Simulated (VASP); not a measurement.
# BeAu3 (Pm-3m) in VASP: notebook

BeAu3 is run at these levels: PBEsol; tasks: single point, relaxation of cell and atoms.

Everything below comes from runs of VASP 6.6.1. Logs are shortened: lines on timing, memory, paths and dates and some standing lists are left out, and cuts for length are marked.

### Step 1. The cell of the first run

Symmetry: Pm-3m, No. 221, cubic system. The conventional cell has a = 3.940 Å, b = 3.940 Å, c = 3.940 Å, α = 90.00°, β = 90.00°, γ = 90.00°. Within 3.7 Å of Be (site symmetry m-3m) lie 12 Au at 2.79 Å. Within 3.7 Å of Au (site symmetry 4/mmm) lie 4 Be at 2.79 Å and 8 Au at 2.79 Å.

### Step 2. Single point, PBEsol

Contents of INCAR:

```
PREC     = Accurate       # precision mode
ENCUT    = 520            # plane-wave cutoff, eV
EDIFF    = 1E-7           # SCF threshold, eV
ISMEAR   = 0              # smearing method
SIGMA    = 0.05           # smearing width, eV
LREAL    = False          # projectors in reciprocal space
LASPH    = True           # aspherical terms in the spheres
NELM     = 100            # most SCF steps
ALGO     = Normal         # electronic algorithm
ISIF     = 2              # what is computed and relaxed
LWAVE    = False          # write WAVECAR
LCHARG   = True           # write CHGCAR
GGA      = PS             # functional
LELF     = True           # ELF
LVHAR    = True         
NBANDS   = 26             # bands
```

Contents of KPOINTS:

```
Automatic mesh
0
Gamma
  5 5 5
```

Contents of POSCAR:

```
BeAu3
1.0
    3.9400178245      0.0000000000      0.0000000000
    0.0000000000      3.9400178245      0.0000000000
    0.0000000000      0.0000000000      3.9400178245
Be Au
1 3
Direct
    0.0000000000      0.0000000000      0.0000000000
    0.0000000000      0.5000000000      0.5000000000
    0.5000000000      0.0000000000      0.5000000000
    0.5000000000      0.5000000000      0.0000000000
```

Potentials or basis: VASP PAW PBE potentials, release 64 (Be, Au).

Started as:

```bash
cat potpaw_PBE.64/Be/POTCAR potpaw_PBE.64/Au/POTCAR > POTCAR
mpirun -np 1 vasp_std > vasp.out
```

OUTCAR:

```text
PREC = Accurate
   ENCUT = 520
   EDIFF = 1E-7
   ISMEAR = 0
   LREAL = False
   LASPH = True
   NELM = 100
   ISIF = 2
   GGA = PS

 ion  position               nearest neighbor table
   1  0.000  0.000  0.000-   2 2.79   3 2.79   4 2.79   2 2.79   3 2.79   2 2.79   4 2.79   2 2.79
                             3 2.79   4 2.79   3 2.79   4 2.79
   2  0.000  0.500  0.500-   1 2.79   3 2.79   4 2.79   1 2.79   4 2.79   1 2.79   3 2.79   1 2.79
                             3 2.79   4 2.79   4 2.79   3 2.79
   3  0.500  0.000  0.500-   1 2.79   2 2.79   4 2.79   1 2.79   4 2.79   2 2.79   4 2.79   4 2.79
                             1 2.79   2 2.79   1 2.79   2 2.79
   4  0.500  0.500  0.000-   1 2.79   2 2.79   3 2.79   2 2.79   3 2.79   1 2.79   3 2.79   3 2.79
                             1 2.79   2 2.79   2 2.79   1 2.79

  LATTYP: Found a simple cubic cell.
 ALAT       =     3.9400178245

  Lattice vectors:

 A1 = (   3.9400178245,   0.0000000000,   0.0000000000)
 A2 = (   0.0000000000,   3.9400178245,   0.0000000000)
 A3 = (   0.0000000000,   0.0000000000,   3.9400178245)

Analysis of symmetry for initial positions (statically):
=====================================================================
 Subroutine PRICEL returns:
 Original cell was already a primitive cell.

 Routine SETGRP: Setting up the symmetry group for a
 simple cubic supercell.

 Subroutine GETGRP returns: Found 48 space group operations
[... 9 lines left out ...]

 Routine SETGRP: Setting up the symmetry group for a
 simple cubic supercell.

 Subroutine GETGRP returns: Found 48 space group operations
[... 11 lines left out ...]
                                     Primitive cell

  volume of cell :      61.1638

  direct lattice vectors                    reciprocal lattice vectors
     3.940017824  0.000000000  0.000000000     0.253805958  0.000000000  0.000000000
     0.000000000  3.940017824  0.000000000     0.000000000  0.253805958  0.000000000
     0.000000000  0.000000000  3.940017824     0.000000000  0.000000000  0.253805958

  length of vectors
     3.940017824  3.940017824  3.940017824     0.253805958  0.253805958  0.253805958

  position of ions in fractional coordinates (direct lattice)
     0.000000000  0.000000000  0.000000000
     0.000000000  0.500000000  0.500000000
     0.500000000  0.000000000  0.500000000
     0.500000000  0.500000000  0.000000000

  ion indices of the primitive-cell ions
   primitive index   ion index
                 1           1
                 2           2
                 3           3
                 4           4

----------------------------------------------------------------------------------------

 KPOINTS: Automatic mesh

Automatic generation of k-mesh.
 Grid dimensions read from file:
 generate k-points for:    5    5    5

 Generating k-lattice:

  Cartesian coordinates                     Fractional coordinates (reciprocal lattice)
     0.050761192  0.000000000  0.000000000     0.200000000  0.000000000  0.000000000
     0.000000000  0.050761192  0.000000000     0.000000000  0.200000000  0.000000000
     0.000000000  0.000000000  0.050761192     0.000000000  0.000000000  0.200000000

  Length of vectors
     0.050761192  0.050761192  0.050761192

  Shift w.r.t. Gamma in fractional coordinates (k-lattice)
     0.000000000  0.000000000  0.000000000

 Subroutine IBZKPT returns following result:
 ===========================================

 Found     10 irreducible k-points:

 Following reciprocal coordinates:
            Coordinates               Weight
  0.000000  0.000000  0.000000      1.000000
  0.200000  0.000000  0.000000      6.000000
  0.400000  0.000000  0.000000      6.000000
  0.200000  0.200000  0.000000     12.000000
  0.400000  0.200000  0.000000     24.000000
  0.400000  0.400000  0.000000     12.000000
  0.200000  0.200000  0.200000      8.000000
  0.400000  0.200000  0.200000     24.000000
  0.400000  0.400000  0.200000     24.000000
  0.400000  0.400000  0.400000      8.000000
   k-points           NKPTS =     10   k-points in BZ     NKDIM =     10   number of bands    NBANDS=     26
   number of dos      NEDOS =    301   number of ions     NIONS =      4
   total plane-waves  NPLWV =  27000
   dimension x,y,z NGX =    30 NGY =   30 NGZ =   30
   dimension x,y,z NGXF=    60 NGYF=   60 NGZF=   60
   ions per type =               1   3
   NGX,Y,Z   is equivalent  to a cutoff of  12.66, 12.66, 12.66 a.u.
   NGXF,Y,Z  is equivalent  to a cutoff of  25.32, 25.32, 25.32 a.u.
 SYSTEM =  unknown system
   PREC   = accura    normal or accurate (medium, high low for compatibility)
   ISTART =      0    job   : 0-new  1-cont  2-samecut
   ICHARG =      2    charge: 1-file 2-atom 10-const
   ISPIN  =      1    spin polarized calculation?
   LNONCOLLINEAR =      F non collinear calculations
   LSORBIT =      F    spin-orbit coupling
   LASPH  =      T    aspherical Exc in radial PAW
   ENCUT  =  520.0 eV  38.22 Ry    6.18 a.u.   7.33  7.33  7.33*2*pi/ulx,y,z
   NELM   =    100;   NELMIN=  2; NELMDL= -5     # of ELM steps
   EDIFF  = 0.1E-06   stopping-criterion for ELM
   LREAL  =      F    real-space projection
   EDIFFG = 0.1E-05   stopping-criterion for IOM
   NSW    =      0    number of steps for IOM
   IBRION =     -1    ionic relax: 0-MD 1-quasi-New 2-CG
   NFREE  =      0    steps in history (QN), initial steepest desc. (CG)
   ISIF   =      2    stress and relaxation
   ISYM   =      2    0-nonsym 1-usesym 2-fastsym
   POTIM  = 0.5000    time-step for ionic-motion
   TEBEG  =    0.0;   TEEND  =   0.0 temperature during run
   PSTRESS=    0.0 pullay stress
   NELECT =      35.0000    total number of electrons
   NUPDOWN=      -1.0000    fix difference up-down
   EMIN   =  10.00;   EMAX   =-10.00  energy-range for DOS
   EFERMI =   0.00;   METHOD = LEGACY
   ISMEAR =     0;   SIGMA  =   0.05  broadening in eV -4-tet -1-fermi 0-gaus
   EFERMI_NEDOS =   21; number of points for ismear=-14 and -15
   IALGO  =     38    algorithm
   IMIX   =      4    mixing-type and parameters
     AMIX     =   0.40;   BMIX     =  1.00
     AMIX_MAG =   1.60;   BMIX_MAG =  1.00
  volume/ion in A,a.u.               =      15.29       103.19
  Fermi-wavevector in a.u.,A,eV,Ry     =   1.359146  2.568413 25.133727  1.847277
  Thomas-Fermi vector in A             =   2.485919
   LORBIT       =      0    0 simple, 1 ext, 2 COOP (PROOUT), +10 PAW based schemes
   GGA     = PS    functional components
   LHFCALC =     F    Hartree Fock is set to
   AEXX    =    0.0000 exact exchange contribution
   IVDW    =     0    specifies the selected vdW correction
   LEPSILON=     F    determine dielectric tensor
   LRPA    =     F    only Hartree local field effects (RPA)
 non-spin polarized calculation
 Gauss-broadening in eV      SIGMA  =   0.05
  energy-cutoff  :      520.00
  volume of cell :       61.16
 maximum number of plane-waves:      1671
 NGX is ok and might be reduce to    30
   NGX = 15   NGY = 15   NGZ = 15

 number of electron      35.0000010 magnetization

 Free energy of the ion-electron system (eV)
  ---------------------------------------------------
  ext. energy  EPLUGINS =         0.00000000
  ---------------------------------------------------
  free energy    TOTEN  =       -15.72130884 eV

  energy without entropy =      -15.71839056  energy(sigma->0) =      -15.71984970

 E-fermi :   8.9352     XC(G=0): -12.3723

 val. band max:        8.9024176722   @ k =   0.2000   0.2000   0.0000
 cond. band min:       9.4522572094   @ k =   0.2000   0.2000   0.2000
 fundamental gap:      0.5498395372
 Fermi energy:         8.9351557982

 k-point     1 :       0.0000    0.0000    0.0000
  band No.  band energies     occupation
      1      -1.3579      2.00000
      2       1.1130      2.00000
      3       2.1218      2.00000
      4       2.1218      2.00000
      5       2.1218      2.00000
      6       2.4021      2.00000
[... 18 lines left out ...]
     25      16.4108      0.00000
     26      20.3371      0.00000

 k-point     2 :       0.2000    0.0000    0.0000
  band No.  band energies     occupation
      1      -0.8986      2.00000
      2       1.3919      2.00000
      3       2.2218      2.00000
      4       2.3537      2.00000
      5       2.3537      2.00000
      6       2.3604      2.00000
[... 18 lines left out ...]
     25      18.2295      0.00000
     26      18.5509      0.00000

 k-point     3 :       0.4000    0.0000    0.0000
  band No.  band energies     occupation
      1       0.2667      2.00000
      2       1.8837      2.00000
      3       2.1439      2.00000
      4       2.4106      2.00000
      5       2.9436      2.00000
      6       2.9436      2.00000
[... 18 lines left out ...]
     25      16.7635      0.00000
     26      21.5055      0.00000

 k-point     4 :       0.2000    0.2000    0.0000
  band No.  band energies     occupation
      1      -0.4648      2.00000
      2       1.6671      2.00000
      3       2.2990      2.00000
      4       2.4870      2.00000
      5       2.5398      2.00000
      6       2.6237      2.00000
[... 18 lines left out ...]
     25      17.7244      0.00000
     26      19.2675      0.00000

 k-point     5 :       0.4000    0.2000    0.0000
  band No.  band energies     occupation
      1       0.6539      2.00000
      2       2.1270      2.00000
      3       2.3822      2.00000
      4       2.5607      2.00000
      5       2.8946      2.00000
      6       3.0778      2.00000
[... 18 lines left out ...]
     25      18.7881      0.00000
     26      19.8734      0.00000

 k-point     6 :       0.4000    0.4000    0.0000
  band No.  band energies     occupation
      1       1.5558      2.00000
      2       2.3493      2.00000
      3       2.6980      2.00000
      4       2.8643      2.00000
      5       3.0977      2.00000
      6       3.1954      2.00000
[... 18 lines left out ...]
     25      17.7799      0.00000
     26      18.5615      0.00000

 k-point     7 :       0.2000    0.2000    0.2000
  band No.  band energies     occupation
      1      -0.0855      2.00000
      2       1.8801      2.00000
      3       2.4043      2.00000
      4       2.5707      2.00000
      5       2.5707      2.00000
      6       3.0747      2.00000
[... 18 lines left out ...]
     25      17.5733      0.00000
     26      20.2695      0.00000

 k-point     8 :       0.4000    0.2000    0.2000
  band No.  band energies     occupation
      1       0.8845      2.00000
      2       2.1190      2.00000
      3       2.3837      2.00000
      4       2.7576      2.00000
      5       2.9909      2.00000
      6       3.0970      2.00000
[... 18 lines left out ...]
     25      18.5426      0.00000
     26      19.3470      0.00000

 k-point     9 :       0.4000    0.4000    0.2000
  band No.  band energies     occupation
      1       1.4524      2.00000
      2       1.9796      2.00000
      3       2.1437      2.00000
      4       2.5260      2.00000
      5       3.3828      2.00000
      6       3.5191      2.00000
[... 18 lines left out ...]
     25      19.5413      0.00000
     26      19.7169      0.00000

 k-point    10 :       0.4000    0.4000    0.4000
  band No.  band energies     occupation
      1       1.4633      2.00000
      2       1.5045      2.00000
      3       1.8802      2.00000
      4       1.8802      2.00000
      5       3.6875      2.00000
      6       3.6875      2.00000
[... 18 lines left out ...]
     25      20.2284      0.00000
     26      20.2284      0.00000

------------------------ aborting loop because EDIFF is reached ----------------------------------------

  FORCE on cell =-STRESS in cart. coord.  units (eV):
  Direction    XX          YY          ZZ          XY          YZ          ZX
  --------------------------------------------------------------------------------------
  -------------------------------------------------------------------------------------
  Total       -0.1048112     -0.1048112     -0.1048112      0.0000000     -0.0000000      0.0000000
  in kB       -2.7455149     -2.7455149     -2.7455149      0.0000000     -0.0000000      0.0000000
  external PRESSURE =      -2.7455149 kB  Pullay stress =       0.0000000 kB

 VOLUME and BASIS-vectors are now :
 -----------------------------------------------------------------------------
  energy-cutoff  :      520.00
  volume of cell :       61.16
      direct lattice vectors                 reciprocal lattice vectors
     3.940017824  0.000000000  0.000000000     0.253805958  0.000000000  0.000000000
     0.000000000  3.940017824  0.000000000     0.000000000  0.253805958  0.000000000
     0.000000000  0.000000000  3.940017824     0.000000000  0.000000000  0.253805958

 POSITION                                       TOTAL-FORCE (eV/Angst)
 -----------------------------------------------------------------------------------
      0.00000      0.00000      0.00000         0.000000      0.000000      0.000000
      0.00000      1.97001      1.97001         0.000000      0.000000      0.000000
      1.97001      0.00000      1.97001         0.000000      0.000000      0.000000
      1.97001      1.97001      0.00000         0.000000      0.000000      0.000000
 -----------------------------------------------------------------------------------
    total drift:                                0.000000      0.000000     -0.000000

  FREE ENERGIE OF THE ION-ELECTRON SYSTEM (eV)
  ---------------------------------------------------
  free  energy   TOTEN  =       -15.7213088364 eV

  energy  without entropy=      -15.7183905587  energy(sigma->0) =      -15.71984970
```

Run time: 35 s. Hardware: 1 thread of AMD EPYC 7R13, shared host; peak memory 0.14 GiB.

Results:

```
Free energy : -15.7213 eV
Pressure    : -0.3 GPa
```

Levels at points of the mesh, in eV from the Fermi level:
| k point | band 14 | band 15 | band 16 | band 17 | band 18 | band 19 | band 20 | band 21 |
| --- | --- | --- | --- | --- | --- | --- | --- | --- |
| (0.00, 0.00, 0.00) | -1.54 | -1.54 | -1.54 | -0.12 | -0.12 | -0.12 | 5.43 | 5.69 |

Caveat: the PAW data sets were made with another functional, which shifts forces and pressure a little; spin-orbit coupling is left out, which moves the levels of the heavy elements.

(Continued in part 2 of 2.)
